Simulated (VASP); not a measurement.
# Zn (Fm-3m) in VASP: further runs, part 2 of 2

VASP 6.6.1. Earlier steps stand in the parts before.

## Step 3: Single point, PBE

Contents of INCAR:

```
PREC = Accurate
ENCUT = 520
EDIFF = 1E-6
ISMEAR = 0
SIGMA = 0.1
LREAL = Auto
LASPH = True
NELM = 100
ALGO = Fast
ISIF = 2
LWAVE = False
LCHARG = False
GGA = PE
NBANDS = 104
```

Contents of KPOINTS:

```
Automatic mesh
0
Gamma
  4 4 4
  0.5 0.5 0.5
```

Contents of POSCAR:

```
Zn14Sn
1.0
   -3.9288069975     -3.9288069975     -3.9288069975
   -3.9288069975      3.9288069975      3.9288069975
    3.9288069975      3.9288069975     -3.9288069975
Sn Zn
1 14
Direct
    0.7500000641      0.1915419873      0.0584582038
    0.5025972264      0.0072492744      0.5005966191
    0.2339999141      0.0134540842      0.7205457030
    0.7500000641      0.4774879502      0.7725119870
    0.4920171699      0.2818904061      0.2942746999
    0.1757244630      0.2256691409      0.4500551952
   -0.0025972261      0.2546521121      0.7479993295
    0.0079828304     -0.0442746361     -0.0318904696
    0.7499999368      0.7739105031      0.4760893068
    0.4920171699      0.6977424704      0.7101267641
    0.5025972264      0.5020006076     -0.0046520483
    0.2660000862      0.5294542342      0.2365457251
    0.0079828304      0.5398733003      0.5522574668
    0.3242755373      0.7999447420      0.0243306683
   -0.0025972261      0.7494034453      0.2427506621
```

Potentials or basis: VASP PAW PBE potentials, release 64 (Sn_d, Zn).

On the command line:

```console
> cat potpaw_PBE.64/Sn_d/POTCAR potpaw_PBE.64/Zn/POTCAR > POTCAR
> mpirun -np 1 vasp_std > vasp.out
```

OUTCAR:

```text
PREC = Accurate
   ENCUT = 520
   EDIFF = 1E-6
   ISMEAR = 0
   LREAL = Auto
   LASPH = True
   NELM = 100
   ISIF = 2
   GGA = PE

 ion  position               nearest neighbor table
   1  0.750  0.192  0.058-  13 2.82   5 2.82   8 2.82  10 2.82  12 3.00   3 3.00   6 3.09  14 3.09
                            11 3.16  15 3.16   2 3.16   7 3.16   4 3.18
   2  0.503  0.007  0.501-   4 2.62  12 2.66  14 2.67   9 2.68   5 2.69   3 2.72   7 2.75  15 2.81
                            10 2.91   1 3.16
   3  0.234  0.013  0.721-  15 2.66   7 2.66  13 2.67   8 2.67   9 2.69   6 2.70   2 2.72  11 2.72
                            14 2.92   1 3.00
   4  0.750  0.477  0.773-   7 2.62   2 2.62  15 2.62  11 2.62   5 2.68  13 2.68  10 2.68   8 2.68
                             1 3.18
   5  0.492  0.282  0.294-  12 2.67   6 2.67   4 2.68   2 2.69  14 2.74   8 2.77   9 2.77   1 2.82
                            13 2.87  11 2.91
   6  0.176  0.226  0.450-   5 2.67  10 2.67  15 2.67   7 2.67   3 2.70   8 2.74  13 2.74  12 2.92
                             1 3.09
   7  0.997  0.255  0.748-   4 2.62   3 2.66   6 2.67   9 2.68  13 2.69  12 2.72   2 2.75  11 2.81
                             8 2.91   1 3.16
   8  0.008  0.956  0.968-   3 2.67  14 2.67   4 2.68  15 2.69   6 2.74   5 2.77   9 2.77   1 2.82
                            10 2.87   7 2.91
   9  0.750  0.774  0.476-  11 2.68  15 2.68   2 2.68   7 2.68  12 2.69   3 2.69  13 2.77   5 2.77
                             8 2.77  10 2.77
  10  0.492  0.698  0.710-  12 2.67   6 2.67   4 2.68  11 2.69  14 2.74  13 2.77   9 2.77   1 2.82
                             8 2.87   2 2.91
  11  0.503  0.502  0.995-   4 2.62  12 2.66  14 2.67   9 2.68  10 2.69   3 2.72  15 2.75   7 2.81
                             5 2.91   1 3.16
  12  0.266  0.529  0.237-  11 2.66   2 2.66   5 2.67  10 2.67   9 2.69  14 2.70   7 2.72  15 2.72
                             6 2.92   1 3.00
  13  0.008  0.540  0.552-   3 2.67  14 2.67   4 2.68   7 2.69   6 2.74  10 2.77   9 2.77   1 2.82
                             5 2.87  15 2.91
  14  0.324  0.800  0.024-  13 2.67   8 2.67  11 2.67   2 2.67  12 2.70  10 2.74   5 2.74   3 2.92
                             1 3.09
  15  0.997  0.749  0.243-   4 2.62   3 2.66   6 2.67   9 2.68   8 2.69  12 2.72  11 2.75   2 2.81
                            13 2.91   1 3.16

  LATTYP: Found a body centered cubic cell.
 ALAT       =     7.8576139950

  Lattice vectors:

 A1 = (  -3.9288069975,  -3.9288069975,  -3.9288069975)
 A2 = (  -3.9288069975,   3.9288069975,   3.9288069975)
 A3 = (   3.9288069975,   3.9288069975,  -3.9288069975)

Analysis of symmetry for initial positions (statically):
=====================================================================
 Subroutine PRICEL returns:
 Original cell was already a primitive cell.

 Routine SETGRP: Setting up the symmetry group for a
 body centered cubic supercell.

 Subroutine GETGRP returns: Found  4 space group operations
 (whereof  1 operations were pure point group operations)
 out of a pool of 48 trial point group operations.

The static configuration has the point symmetry C_1 .
 The point group associated with its full space group is C_2v.

Analysis of symmetry for dynamics (positions and initial velocities):
=====================================================================
 Subroutine PRICEL returns:
 Original cell was already a primitive cell.

 Routine SETGRP: Setting up the symmetry group for a
 body centered cubic supercell.

 Subroutine GETGRP returns: Found  4 space group operations
 (whereof  1 operations were pure point group operations)
[... 114 lines left out ...]
   LNONCOLLINEAR =      F non collinear calculations
   LSORBIT =      F    spin-orbit coupling
   LASPH  =      T    aspherical Exc in radial PAW
   ENCUT  =  520.0 eV  38.22 Ry    6.18 a.u.  12.65 12.65 12.65*2*pi/ulx,y,z
   NELM   =    100;   NELMIN=  2; NELMDL= -5     # of ELM steps
   EDIFF  = 0.1E-05   stopping-criterion for ELM
   LREAL  =      T    real-space projection
   EDIFFG = 0.1E-04   stopping-criterion for IOM
   NSW    =      0    number of steps for IOM
   IBRION =     -1    ionic relax: 0-MD 1-quasi-New 2-CG
   NFREE  =      0    steps in history (QN), initial steepest desc. (CG)
   ISIF   =      2    stress and relaxation
   ISYM   =      2    0-nonsym 1-usesym 2-fastsym
   POTIM  = 0.5000    time-step for ionic-motion
   TEBEG  =    0.0;   TEEND  =   0.0 temperature during run
   PSTRESS=    0.0 pullay stress
   NELECT =     182.0000    total number of electrons
   NUPDOWN=      -1.0000    fix difference up-down
   EMIN   =  10.00;   EMAX   =-10.00  energy-range for DOS
   EFERMI =   0.00;   METHOD = LEGACY
   ISMEAR =     0;   SIGMA  =   0.10  broadening in eV -4-tet -1-fermi 0-gaus
   EFERMI_NEDOS =   21; number of points for ismear=-14 and -15
   IALGO  =     68    algorithm
   IMIX   =      4    mixing-type and parameters
     AMIX     =   0.40;   BMIX     =  1.00
     AMIX_MAG =   1.60;   BMIX_MAG =  1.00
  volume/ion in A,a.u.               =      16.17       109.13
  Fermi-wavevector in a.u.,A,eV,Ry     =   1.487595  2.811146 30.108846  2.212938
  Thomas-Fermi vector in A             =   2.600736
   LORBIT       =      0    0 simple, 1 ext, 2 COOP (PROOUT), +10 PAW based schemes
   GGA     = PE    functional components
   LHFCALC =     F    Hartree Fock is set to
   AEXX    =    0.0000 exact exchange contribution
   IVDW    =     0    specifies the selected vdW correction
   LEPSILON=     F    determine dielectric tensor
   LRPA    =     F    only Hartree local field effects (RPA)
 non-spin polarized calculation
 RMM-DIIS sequential band-by-band and
 Gauss-broadening in eV      SIGMA  =   0.10
  energy-cutoff  :      520.00
  volume of cell :      242.57
 maximum number of plane-waves:      6564
 NGX is ok and might be reduce to    54
   NGX = 25   NGY = 25   NGZ = 25

 number of electron     182.0000010 magnetization

 Free energy of the ion-electron system (eV)
  ---------------------------------------------------
  ext. energy  EPLUGINS =         0.00000000
  ---------------------------------------------------
  free energy    TOTEN  =       -18.23209099 eV

  energy without entropy =      -18.22095644  energy(sigma->0) =      -18.22652372

 E-fermi :   3.4659     XC(G=0): -11.3410

 val. band max:        3.4003616582   @ k =  -0.3750   0.1250  -0.1250
 cond. band min:       3.4744240931   @ k =  -0.3750   0.1250  -0.1250
 fundamental gap:      0.0740624349
 Fermi energy:         3.4659369468

 k-point     1 :       0.1250    0.1250    0.1250
  band No.  band energies     occupation
      1     -17.9741      2.00000
      2     -17.9717      2.00000
      3     -17.9707      2.00000
      4     -17.9527      2.00000
      5     -17.9514      2.00000
      6      -6.5030      2.00000
[... 1579 lines left out ...]
    102       6.9434      0.00000
    103       7.0719      0.00000
 [bands above 103 left out]

------------------------ aborting loop because EDIFF is reached ----------------------------------------

  FORCE on cell =-STRESS in cart. coord.  units (eV):
  Direction    XX          YY          ZZ          XY          YZ          ZX
  --------------------------------------------------------------------------------------
  -------------------------------------------------------------------------------------
  Total        2.2670265      4.3135497      2.2670265      0.0000000      0.0000000      0.8473528
  in kB       14.9735612     28.4907130     14.9735612      0.0000000      0.0000000      5.5967097
  external PRESSURE =      19.4792785 kB  Pullay stress =       0.0000000 kB

 VOLUME and BASIS-vectors are now :
 -----------------------------------------------------------------------------
  energy-cutoff  :      520.00
  volume of cell :      242.57
      direct lattice vectors                 reciprocal lattice vectors
    -3.928806998 -3.928806998 -3.928806998    -0.127265096  0.000000000 -0.127265096
    -3.928806998  3.928806998  3.928806998    -0.127265096  0.127265096  0.000000000
     3.928806998  3.928806998 -3.928806998     0.000000000  0.127265096 -0.127265096

 POSITION                                       TOTAL-FORCE (eV/Angst)
 -----------------------------------------------------------------------------------
     -3.46947     -1.96440     -2.42375         0.001342      0.000000     -0.001342
     -0.03634      0.02062     -3.91287         0.002083      0.015434      0.003904
      1.85869      1.96440     -3.69737        -0.016295      0.000000     -0.027719
     -1.78751      1.96440     -4.10570         0.001333      0.000000     -0.001333
     -1.88438      0.33060     -1.98170        -0.008480     -0.015273     -0.005575
      0.19118      1.96440     -1.57196        -0.009163     -0.000000      0.000437
     -1.98034      0.02062     -5.85687        -0.003904      0.015434     -0.002083
      0.01729      7.52701     -0.08002         0.005575      0.015273      0.008480
     -4.11669      1.96440     -1.77652         0.004952      0.000000     -0.004952
     -1.88439      3.59821     -1.98170        -0.008480      0.015273     -0.005575
     -0.03634      3.90819     -3.91287         0.002083     -0.015434      0.003904
     -2.19584      1.96440      0.10572         0.027719      0.000000      0.016295
      0.01729      4.25941     -0.08002         0.005575     -0.015273      0.008480
     -4.32125      1.96440      1.77322        -0.000437      0.000000      0.009163
     -5.90914     -0.02062     -1.92806        -0.003904     -0.015434     -0.002083
 -----------------------------------------------------------------------------------
    total drift:                               -0.004176      0.001285      0.003232

  FREE ENERGIE OF THE ION-ELECTRON SYSTEM (eV)
  ---------------------------------------------------
  free  energy   TOTEN  =       -18.2320909937 eV

  energy  without entropy=      -18.2209564446  energy(sigma->0) =      -18.22652372
```

Wall time 16 min (1 thread of Intel Xeon Platinum 8259CL at 2.50GHz (Skylake/Cascade Lake), shared host); peak memory 0.53 GiB.

Results:

* Free energy: -18.2321 eV
* Pressure: 1.9 GPa
* Largest force: 0.032 eV/Å
* Band gap on the k mesh: none (metal or under the smearing width)

Forces on the atoms (eV/Å):
```
Sn   0.001  0.000 -0.001
Zn   0.002  0.015  0.004
Zn  -0.016  0.000 -0.028
Zn   0.001  0.000 -0.001
Zn  -0.008 -0.015 -0.006
Zn  -0.009  0.000  0.000
Zn  -0.004  0.015 -0.002
Zn   0.006  0.015  0.008
Zn   0.005  0.000 -0.005
Zn  -0.008  0.015 -0.006
Zn   0.002 -0.015  0.004
Zn   0.028  0.000  0.016
Zn   0.006 -0.015  0.008
Zn   0.000  0.000  0.009
Zn  -0.004 -0.015 -0.002
```

Levels at points of the mesh, in eV from the Fermi level:
| k point | band 87 | band 88 | band 89 | band 90 | band 91 | band 92 | band 93 | band 94 | band 95 | band 96 |
| --- | --- | --- | --- | --- | --- | --- | --- | --- | --- | --- |
| (0.12, 0.12, 0.12) | -1.93 | -1.82 | -1.71 | -1.50 | -1.13 | 0.54 | 0.93 | 1.18 | 2.90 | 3.03 |
